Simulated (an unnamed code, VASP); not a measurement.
# Cross-check of Sn8Te7Se (SnTe0.9Se0.1, rock salt) between VASP and the unnamed code

One calculation is typed for both programs; each brings its own data sets. How far apart do they land? The cell is invented: As first built, before any earlier steps moved the atoms or strained the cell (in the runner's words): 1x2x2 conventional cells of the SnTe type (32 atoms: 2 Se, 16 Sn, 14 Te); Te/Se share their sites, one random draw; start lattice by linear mixing of the end members' cells; atoms moved at random by 0.02 A. It may not be a known or stable phase. Of the first pair: The structure shown is the start of the unnamed-code relaxation below; VASP solves that cell, so the two are compared at the walk's first step.

Main program and level: unnamed code; plane waves, with VASP 6.6.1 beside it; PBE.

## 1. Starting point

The cell holds 32 atoms: 2 Se, 16 Sn and 14 Te. Cell: a = 6.274 Å, b = 12.547 Å, c = 12.547 Å, α = 90.0°, β = 90.0°, γ = 90.0°. It derives from SnTe (SnTe type, space group 225), repeated 1×2×2. As first built, before any earlier steps moved the atoms or strained the cell (in the runner's words): 1x2x2 conventional cells of the SnTe type (32 atoms: 2 Se, 16 Sn, 14 Te); Te/Se share their sites, one random draw; start lattice by linear mixing of the end members' cells; atoms moved at random by 0.02 A.

## 2. The unnamed code: relaxation, PBE

The unnamed code runs on its default PAW (the set named soft_2) files.

The two programs are compared at the cell with which this relaxation starts, whose forces are those of its first step.

Input file input.yaml:

```yaml
crystal:
  lattice:
    - [6.27353, 0.0, 0.0]
    - [0.0, 12.54706, 0.0]
    - [0.0, 0.0, 12.54706]
  atoms:
    - { symbol: Se, position: [0.50114, 0.25017, 0.74852] }
    - { symbol: Se, position: [0.99991, 0.50111, 0.24786] }
    - { symbol: Sn, position: [0.99854, 0.99697, 0.99794] }
    - { symbol: Sn, position: [0.99413, 0.24963, 0.24798] }
    - { symbol: Sn, position: [0.50086, 0.00025, 0.2497] }
    - { symbol: Sn, position: [0.49198, 0.24914, 0.99992] }
    - { symbol: Sn, position: [0.00036, 0.99756, 0.49924] }
    - { symbol: Sn, position: [0.99688, 0.24871, 0.75169] }
    - { symbol: Sn, position: [0.49743, 0.99995, 0.75141] }
    - { symbol: Sn, position: [0.49814, 0.24982, 0.50018] }
    - { symbol: Sn, position: [0.0002, 0.49805, 0.00012] }
    - { symbol: Sn, position: [0.00433, 0.74753, 0.25137] }
    - { symbol: Sn, position: [0.50038, 0.49898, 0.25319] }
    - { symbol: Sn, position: [0.50243, 0.74809, 0.00012] }
    - { symbol: Sn, position: [0.00184, 0.4997, 0.50109] }
    - { symbol: Sn, position: [0.99979, 0.75106, 0.75229] }
    - { symbol: Sn, position: [0.49785, 0.50032, 0.74926] }
    - { symbol: Sn, position: [0.50041, 0.74811, 0.49908] }
    - { symbol: Te, position: [0.49937, 0.00143, 0.00183] }
    - { symbol: Te, position: [0.49578, 0.24873, 0.25103] }
    - { symbol: Te, position: [0.99365, 0.99926, 0.24984] }
    - { symbol: Te, position: [0.00401, 0.2511, 0.99948] }
    - { symbol: Te, position: [0.49882, 0.9996, 0.50243] }
    - { symbol: Te, position: [0.99864, 0.99952, 0.75056] }
    - { symbol: Te, position: [0.99961, 0.24969, 0.49822] }
    - { symbol: Te, position: [0.49996, 0.49929, 0.00186] }
    - { symbol: Te, position: [0.50208, 0.74996, 0.25107] }
    - { symbol: Te, position: [0.99892, 0.75168, 0.99999] }
    - { symbol: Te, position: [0.50186, 0.49794, 0.50055] }
    - { symbol: Te, position: [0.49462, 0.74676, 0.74951] }
    - { symbol: Te, position: [0.99713, 0.50026, 0.75358] }
    - { symbol: Te, position: [0.99735, 0.74901, 0.50033] }
kpoints:
  mp_grid: { grid: [4, 2, 2], shift: [0.5, 0.5, 0.5] }
hamiltonian:
  xc: pbe
scf:
  occupations: { method: methfessel_paxton, width: 0.15 }
output:
  forces: true
  stress: true
relax:
  f_tol: 0.02
  max_steps: 45
  cell: { stress_tol: 0.1 }
```

Command:

```
> dft run input.yaml --threads 8 --pin off --max-ram 15360MiB --backend cpu --events-out ev --progress --plain --runs-dir out
```

Numbers of over 12 decimals in the logs are rounded to 6 here.

Log:

```text
The last accepted step is kept in <dir> (removed where the run ends without a failure and the disk answers)
Engine: dft, aarch64-unknown-linux-gnu
Pseudopotentials: kind: paw
Pseudopotential: Se, paw, valence charge 16, recommended cutoff 420 eV (normal), Se.paw
Pseudopotential: Sn, paw, valence charge 14, recommended cutoff 420 eV (normal), Sn.paw
Pseudopotential: Te, paw, valence charge 16, recommended cutoff 420 eV (normal), Te.paw
Functional definition: PBE
  parameter kappa = 0.804
  parameter beta = 0.066725
  exchange = pbe_x(kappa = kappa, mu = beta*pi^2/3)
  correlation = pbe_c(beta = beta)
Crystal: 32 atoms, lattice volume = 987.634 Å³
Basis set: ecut = 420 eV, 19269 PW (Γ), exchange–correlation on 90×180×180 points (8 copies of the dense FFT grid, shifted against one another)
Bands: 288, of which v1, the nominal top of the filled ones, is band 240 counted from 1 (239 counted from 0)
Symmetry: 1 space group operations
Space group: P1 (ITA 1), of the structure as read, at distance tolerance 1.0e-4 Å
k-points: 8 of 16 (time reversal used)
Non-local potential: Se, projectors of the file, l = 0: 2, l = 1: 2, l = 2: 3, l = 3: 1
Non-local potential: Sn, projectors of the file, l = 0: 2, l = 1: 2, l = 2: 2, l = 3: 2
Non-local potential: Te, projectors of the file, l = 0: 2, l = 1: 2, l = 2: 2, l = 3: 2
PAW form: soft (Blöchl's): semilocal exchange-correlation on the pseudo side does not see the compensation charge
PAW one-centre angular grid: Se, 590 points (default); XC on 64 Gauss nodes
PAW one-centre angular grid: Sn, 590 points (default); XC on 64 Gauss nodes
PAW one-centre angular grid: Te, 590 points (default); XC on 64 Gauss nodes
Initial density: superposition of atomic densities (neutral atoms: chi_scale 0, normalization atom), corrected by the library's trained network
Initial wavefunctions: pseudopotential atomic-orbital guess
Functional: x = pbe(κ = 0.804, μ = 0.219515), c = pbe(β = 0.066725)
SCF iter   1: F=—  HF=-205054.076602 eV  |F-HF|=—  |Δ(HF+E_count)|=         —  Δρ=8.77e-4  dr2=1.85e-2  ethr=1.77e-3  ⟨swp⟩=7.2  Hψ=9255  notcnv=0
preconditioner: auto → Resta (q_TF=auto, 2.419 Å⁻¹)  ε∞=4.5  [insulator: Δε(μ)=0.729 eV  Ē_g=8.027 eV  σ=0.150 eV  W_gap=1.00  n_scr=232 (ndim 8)  ℏωp=14.9 eV  f_vac=0.010  D(μ)=-0.12/eV (n_scr^D=0)  ε∞_Penn≈4.5]
SCF iter   2: F=—  HF=-205054.054831 eV  |F-HF|=—  |Δ(HF+E_count)|=   2.18e-2  S|Δr|=    0.00e0  Δρ=6.06e-4  dr2=3.96e-3  ethr=3.86e-6  ⟨swp⟩=2.0  Hψ=4496  notcnv=0
SCF iter   3: F=—  HF=-205054.054931 eV  |F-HF|=—  |Δ(HF+E_count)|=   1.00e-4  S|Δr|=    0.00e0  Δρ=1.83e-4  dr2=4.12e-4  ethr=8.25e-7  ⟨swp⟩=2.8  Hψ=3191  notcnv=0
SCF iter   4: F=—  HF=-205054.055098 eV  |F-HF|=—  |Δ(HF+E_count)|=   1.66e-4  S|Δr|=    0.00e0  Δρ=6.59e-5  dr2=4.17e-5  ethr=8.57e-8  ⟨swp⟩=2.0  Hψ=2680  notcnv=0
SCF iter   5: F=—  HF=-205054.055464 eV  |F-HF|=—  |Δ(HF+E_count)|=   3.67e-4  S|Δr|=    0.00e0  Δρ=1.58e-5  dr2=8.40e-6  ethr=8.70e-9  ⟨swp⟩=2.0  Hψ=3830  notcnv=0
SCF iter   6: F=—  HF=-205054.055465 eV  |F-HF|=—  |Δ(HF+E_count)|=   1.10e-6  S|Δr|=    0.00e0  Δρ=6.58e-6  dr2=1.26e-6  ethr=1.75e-9  ⟨swp⟩=2.5  Hψ=3312  notcnv=0
SCF iter   7: F=-205054.055466 eV  HF=-205054.055466 eV  |F-HF|=2.35e-8  |Δ(HF+E_count)|=   4.44e-7  S|Δr|=    0.00e0  Δρ=2.68e-6  dr2=7.79e-8  ethr=2.08e-11  ⟨swp⟩=3.0  Hψ=8848  notcnv=0
WARN: on these k-points the computed levels leave a gap of 0.7148 eV at the electron count, 4.8 widths of the methfessel_paxton smearing (0.1500 eV); against the step filling of these same bands (every level under the gap full, every level over it empty) smearing changes F+E_penalty+E_count by +0.150 meV and its σ→0 estimate by -0.334 meV; at least one of the two is larger in size than the energy tolerance (0.100 meV [...]
SCF 1 converged in 7 iterations: F = -205054.055466 eV  dr2 = 7.79e-8
  greatest PAW one-centre occupation: 1.000 electrons in one spin orbital (limit 2), on the Se atom at site 1 (counted from 0), in its partial waves of l = 2
relax step   1: F+E_penalty+E_count = -205054.05546577 eV  Δ(F+E_penalty+E_count) = +0.000e0 eV  max|allowed force component| = 4.068e-1 eV/Å  Δτ_max = 0.0000 Å  P = +2.384 GPa  Ω = 987.634 Å³  (7 SCF iters, dr2 threshold 1.00e-7 eV, accepted)
[...]
relax step  10: F+E_penalty+E_count = -205054.70351914 eV  Δ(F+E_penalty+E_count) = -5.155e-3 eV  max|allowed force component| = 8.247e-3 eV/Å  Δτ_max = 0.0167 Å  P = +0.014 GPa  Ω = 1053.187 Å³  energy of the carried Pulay correction = -1.126e-2 eV  (7 SCF iters, dr2 threshold 9.23e-8 eV, accepted)
[...]
relax step  11: F+E_penalty+E_count = -205054.71419179 eV  Δ(F+E_penalty+E_count) = -1.067e-2 eV  max|allowed force component| = 8.036e-3 eV/Å  Δτ_max = 0.0000 Å  P = +0.010 GPa  Ω = 1053.187 Å³  stress off target by 1.95e-2 GPa  SCF on the basis re-selected at this cell (its energy is not comparable with the rows above)  (6 SCF iters)
basis re-selected at this cell: Δ(F+E_penalty+E_count) = -1.067e-2 eV, ΔP = -0.004 GPa vs the last step (what re-selecting the basis moved, of the pressure what is left beyond the Pulay correction that the steps carried, after the strain that the cell walked since its last selection, with what the two solves' SCF thresholds leave and, on support functions, any second-order correction that the steps lacked; it is no m [...]
SCF converged after 6 iterations
Stability not checked: this state was not tested for a lower state beside it, because cold or Methfessel-Paxton smearing, or corrected tetrahedra, fill the levels in a way that the test cannot read (fill_not_monotonic; see scf.lower_state_search)
Free energy (F): -205054.714192 eV
Harris-Foulkes:  -205054.714192 eV  (|F-HF|=4.95e-10)
Internal energy: -205054.714258 eV  (E = F + TS)
E sigma→0 (E₀):  -205054.714208 eV
Entropy (-TS):   0.000066 eV (0.002 meV/atom)
Fermi energy:    8.753584 eV
Step filling:    the computed levels leave a gap of 0.9210 eV = 6.1 smearing widths at the electron count; against every level under it full and every level over it empty, smearing changes F+E_penalty+E_count by +3.21e-3 meV and its σ→0 estimate by -0.013 meV
--- Per-component energies (eV) ---
  E_band       = -6302.133796
  E_kinetic    = 5713.552427
  E_local      = -38793.622341  (includes V_loc(G=0)·N_el)
  E_nonlocal   = -6060.752633
  E_hartree    = 23255.429033
  E_xc         = -8074.334807
  E_vxc        = -3190.321602  (∫ρ·V_xc dr)
  E_paw        = -135224.183061  (= ΣΔE_a)
  E_vpaw       = -10481.845778  (= ΣTr[D̂ρ^β])
  E_aug_tail   = -0.003923  (compensation charges beyond the density's cutoff)
  E_ewald      = -45870.798953
  E_smearing   = 0.000066  (= −TS)
  E_closure    = -0.000000  (closes the sum)
  Σ components = -205054.714192   (vs F -205054.714192, Δ=0.00e0)
--- Forces (eV/Å), atoms counted from 1 ---
  atom   1  Se    -0.00803554    -0.00507497     0.00412164
  atom   2  Se     0.00574750    -0.00133251     0.00180606
  atom   3  Sn    -0.00105248    -0.00105660    -0.00171193
  atom   4  Sn     0.00064539    -0.00228939    -0.00191664
  atom   5  Sn    -0.00041269    -0.00068931    -0.00142932
  atom   6  Sn     0.00048971     0.00179223     0.00113410
  atom   7  Sn    -0.00101232    -0.00043069    -0.00060088
  atom   8  Sn    -0.00226440    -0.00111373    -0.00021830
  atom   9  Sn     0.00066691    -0.00222088    -0.00387775
  atom  10  Sn     0.00048366     0.00371369     0.00163561
  atom  11  Sn    -0.00077334     0.00465505     0.00212114
  atom  12  Sn    -0.00009627    -0.00179730    -0.00331401
  atom  13  Sn     0.00376268     0.00197505     0.00170905
  atom  14  Sn     0.00077768     0.00134177    -0.00041526
  atom  15  Sn     0.00038621     0.00267003     0.00135341
  atom  16  Sn     0.00013750     0.00202956     0.00092482
  atom  17  Sn    -0.00135147    -0.00128798    -0.00304066
  atom  18  Sn     0.00127220    -0.00023094    -0.00137107
  atom  19  Te    -0.00050633     0.00030644     0.00115072
  atom  20  Te    -0.00507313    -0.00146673    -0.00062137
  atom  21  Te     0.00203779     0.00151086     0.00077160
  atom  22  Te     0.00499608    -0.00161367     0.00034415
  atom  23  Te     0.00055022    -0.00218821    -0.00048255
  atom  24  Te     0.00437854    -0.00095292     0.00099961
  atom  25  Te     0.00029377     0.00216374     0.00057227
  atom  26  Te     0.00120568     0.00266839     0.00285197
  atom  27  Te    -0.00096203    -0.00350981    -0.00073234
  atom  28  Te    -0.00057276     0.00146004    -0.00129108
  atom  29  Te    -0.00358387     0.00232525    -0.00114474
  atom  30  Te    -0.00113102     0.00189056     0.00039640
  atom  31  Te    -0.00051092    -0.00384942    -0.00098646
  atom  32  Te    -0.00049272     0.00060776     0.00125730
  max |Σ_I F_I| component: 5.37e-6 eV/Å
--- Stress (GPa, compression-positive) ---
       -0.000851      -0.001144      -0.001139
       -0.001144       0.012532      -0.003626
       -0.001139      -0.003626       0.017575
  P = ⅓ Tr σ = 0.0098 GPa (0.098 kbar)
--- Relaxed structure (10 steps of the walk, 9 accepted, 1 SCFs on fresh bases) ---
  F+E_penalty+E_count = -205054.71419179 eV   max|allowed force component| = 8.036e-3 eV/Å   (the final SCF, on the basis selected at the relaxed cell)
  cell:  # Å, volume = 1053.1867 Å³
    - [6.403653, 0.00206374, -0.00366173]
    - [0.00412747, 12.824234, -0.110646]
    - [-0.00732345, -0.110646, 12.825628]
  atoms:
    - { symbol: Se, position: [0.521716, 0.258129, 0.741876] }
    - { symbol: Se, position: [0.978574, 0.507950, 0.241375] }
    - { symbol: Sn, position: [0.995084, 0.995709, 1.005633] }
    - { symbol: Sn, position: [0.998678, 0.244556, 0.254336] }
    - { symbol: Sn, position: [0.502881, -0.00393983, 0.254987] }
    - { symbol: Sn, position: [0.494487, 0.244918, 1.005683] }
    - { symbol: Sn, position: [-0.00138019, 0.994496, 0.504787] }
    - { symbol: Sn, position: [0.968254, 0.246858, 0.753527] }
    - { symbol: Sn, position: [0.494794, 0.994655, 0.754712] }
    - { symbol: Sn, position: [0.506592, 0.246261, 0.517671] }
    - { symbol: Sn, position: [-0.00804624, 0.496390, 0.017296] }
    - { symbol: Sn, position: [-0.00805247, 0.732772, 0.252475] }
    - { symbol: Sn, position: [0.530996, 0.496390, 0.251870] }
    - { symbol: Sn, position: [0.494482, 0.745046, 0.00397181] }
    - { symbol: Sn, position: [0.0060276, 0.495083, 0.504887] }
    - { symbol: Sn, position: [0.992418, 0.745356, 0.753085] }
    - { symbol: Sn, position: [0.509587, 0.482832, 0.752265] }
    - { symbol: Sn, position: [0.499804, 0.745941, 0.504988] }
    - { symbol: Te, position: [0.496678, 0.0034989, -0.00355662] }
    - { symbol: Te, position: [0.502415, 0.254544, 0.244311] }
    - { symbol: Te, position: [0.999266, 1.005662, 0.246077] }
    - { symbol: Te, position: [-0.00557974, 0.254742, 0.996604] }
    - { symbol: Te, position: [0.501390, 1.004775, 0.496787] }
    - { symbol: Te, position: [0.995707, 1.004548, 0.745842] }
    - { symbol: Te, position: [1.006510, 0.253446, 0.496889] }
    - { symbol: Te, position: [0.495720, 0.503218, -0.0053126] }
    - { symbol: Te, position: [0.494672, 0.754221, 0.245085] }
    - { symbol: Te, position: [0.995966, 0.754256, 0.995028] }
    - { symbol: Te, position: [0.506076, 0.504162, 0.494726] }
    - { symbol: Te, position: [0.498048, 0.755801, 0.745336] }
    - { symbol: Te, position: [1.005345, 0.503895, 0.743559] }
    - { symbol: Te, position: [0.999293, 0.753211, 0.494440] }
```

The job ended after 9.3 min (8 threads of Arm Neoverse V2, shared host; peak memory 9.4 GiB).

## 3. VASP: single point, PBE, start cell, pair 1

The same cell, functional, mesh and smearing now go to VASP, with its own data sets.

Lines of VASP's logs that name or quote its potential files are left out.

Input file INCAR:

```
SYSTEM = Sn8Te7Se
PREC = Accurate
ENCUT = 400
EDIFF = 1E-06
NELM = 120
ISMEAR = 1
SIGMA = 0.15
LREAL = Auto
ALGO = Normal
GGA = PE
NBANDS = 188
LORBIT = 11
LWAVE = .FALSE.
LCHARG = .FALSE.
ISIF = 2
ISYM = 0
LASPH = .TRUE.
GGA_COMPAT = .FALSE.
EFERMI = MIDGAP
KPAR = 4
```

Input file POSCAR:

```
Sn8Te7Se
1.0
    6.2735300000      0.0000000000      0.0000000000
    0.0000000000     12.5470600000      0.0000000000
    0.0000000000      0.0000000000     12.5470600000
Se Sn Te
2 16 14
Direct
    0.5011373182      0.2501701594      0.7485179795
    0.9999155181      0.5011134082      0.2478588610
    0.9985446790      0.9969666201      0.9979389594
    0.9941293020      0.2496281998      0.2479784109
    0.5008663384      0.0002470698      0.2496999297
    0.4919877645      0.2491420301      0.9999234881
    0.0003666197      0.9975563997      0.4992404595
    0.9968869201      0.2487116504      0.7516900373
    0.4974233008      0.9999473980      0.7514110875
    0.4981406003      0.2498194796      0.5001809189
    0.0002072199      0.4980529303      0.0001195499
    0.0043356770      0.7475297002      0.2513736286
    0.5003721987      0.4989774497      0.2531907873
    0.5024284573      0.7480875998      0.0001195499
    0.0018330987      0.4997027192      0.5010894983
    0.9997879981      0.7510604078      0.7522877869
    0.4978536805      0.5003164088      0.7492591890
    0.5004040787      0.7481115098      0.4990810596
    0.4993679794      0.0014266290      0.0018330987
    0.4957814819      0.2487275904      0.2510309188
    0.9936511023      0.9992619785      0.2498433896
    0.0040168773      0.2511026487      0.9994771684
    0.4988260198      0.9995967183      0.5024284573
    0.9986403189      0.9995170183      0.7505582981
    0.9996126583      0.2496919597      0.4982203002
    0.4999577590      0.4992882795      0.0018570087
    0.5020777776      0.7499605485      0.2510707688
    0.9989272387      0.7516820674      0.9999872480
    0.5018546177      0.4979413504      0.5005475386
    0.4946178627      0.7467566107      0.7495062588
    0.9971260200      0.5002606188      0.7535789261
    0.9973491798      0.7490121192      0.5003323488
```

Input file KPOINTS:

```
Points of the shifted mesh
16
Reciprocal
 0.1250000000  0.2500000000  0.2500000000 1
 0.1250000000  0.2500000000  0.7500000000 1
 0.1250000000  0.7500000000  0.2500000000 1
 0.1250000000  0.7500000000  0.7500000000 1
 0.3750000000  0.2500000000  0.2500000000 1
 0.3750000000  0.2500000000  0.7500000000 1
 0.3750000000  0.7500000000  0.2500000000 1
 0.3750000000  0.7500000000  0.7500000000 1
 0.6250000000  0.2500000000  0.2500000000 1
 0.6250000000  0.2500000000  0.7500000000 1
 0.6250000000  0.7500000000  0.2500000000 1
 0.6250000000  0.7500000000  0.7500000000 1
 0.8750000000  0.2500000000  0.2500000000 1
 0.8750000000  0.2500000000  0.7500000000 1
 0.8750000000  0.7500000000  0.2500000000 1
 0.8750000000  0.7500000000  0.7500000000 1
```

Potentials, in the order of the species: Se, Sn_d and Te (PBE family, release 64).

Command:

```
> mpirun -np 4 vasp_std
```

Log:

```text
[banner, memory and clock lines left out]
running    4 mpi-ranks, on    1 nodes
[...]
LDA part: xc-table for (Slater+PW92), standard interpolation
 POSCAR, INCAR and KPOINTS ok, starting setup
[...]
entering main loop
       N       E                     dE             d eps       ncg     rms          rms(c)
DAV:   1     0.364650413824E+04    0.36465E+04   -0.11534E+05  6040   0.175E+03
DAV:   2     0.593451008209E+03   -0.30531E+04   -0.29937E+04  6016   0.511E+02
DAV:   3    -0.506164795703E+02   -0.64407E+03   -0.61105E+03  6728   0.207E+02
DAV:   4    -0.119088335851E+03   -0.68472E+02   -0.65475E+02  7000   0.630E+01
[...]
DAV:  14    -0.121622294265E+03   -0.78267E-05   -0.11054E-04  7160   0.284E-02    0.303E-02
DAV:  15    -0.121622295709E+03   -0.14441E-05   -0.16864E-05  6264   0.163E-02    0.155E-02
DAV:  16    -0.121622295817E+03   -0.10827E-06   -0.36036E-06  5008   0.423E-03
   1 F= -.12162230E+03 E0= -.12162827E+03  d E =0.179312E-01
```

From OUTCAR (step 3):

```text
  Total       14.6562366     14.2266446     14.3627250     -0.0194748     -0.0014796      0.0118741
  in kB       23.7759085     23.0790079     23.2997627     -0.0315928     -0.0024003      0.0192626
  external PRESSURE =      23.3848931 kB  Pullay stress =       0.0000000 kB

 POSITION                                       TOTAL-FORCE (eV/Angst)
 -----------------------------------------------------------------------------------
      3.14390      3.13890      9.39170         0.016231     -0.059526      0.052267
      6.27300      6.28750      3.10990        -0.001061     -0.005484      0.100770
      6.26440     12.50900     12.52120         0.009402      0.071975      0.066738
      6.23670      3.13210      3.11140         0.023767      0.300860      0.086756
      3.14220      0.00310      3.13300        -0.064932     -0.060702      0.070252
      3.08650      3.12600     12.54610         0.126067      0.022967     -0.342441
      0.00230     12.51640      6.26400        -0.008579      0.070620     -0.008162
      6.25400      3.12060      9.43150        -0.030263      0.040931     -0.126048
      3.12060     12.54640      9.42800         0.022396      0.331364     -0.039539
      3.12510      3.13450      6.27580         0.006865     -0.082385      0.377872
      0.00130      6.24910      0.00150        -0.005351      0.050288      0.408881
      0.02720      9.37930      3.15400        -0.020603     -0.336336     -0.027604
      3.13910      6.26070      3.17680         0.007894      0.034157     -0.132320
      3.15200      9.38630      0.00150        -0.035391      0.009224      0.018759
[...]
-----------------------------------------------------------------------------------
    total drift:                               -0.021846     -0.000298      0.021074

  FREE ENERGIE OF THE ION-ELECTRON SYSTEM (eV)
  ---------------------------------------------------
  free  energy   TOTEN  =      -121.6222958172 eV

  energy  without entropy=     -121.6402270610  energy(sigma->0) =     -121.62827290

[... 3 further parts left out ...]
[key lines of the parts left out:]
E-fermi :   7.1472
```

Methfessel-Paxton smearing is not meant for a cell with a gap.

[end of part 1 of 2]

[Lines on the potential files, build, host, timing and source positions are cut from VASP's logs without a mark.]

[Logs are printed without paths, hosts, clocks, repeated set-up lines and the standing remarks that a program may print on its own settings, such as how far it seeks lower states.]

[Hosts, paths, dates, database ids (printed as entryN), source tags and the programs' standing remarks are cut or masked in the printed files.]

[VASP runs that did not converge can be left out without a line of their own.]
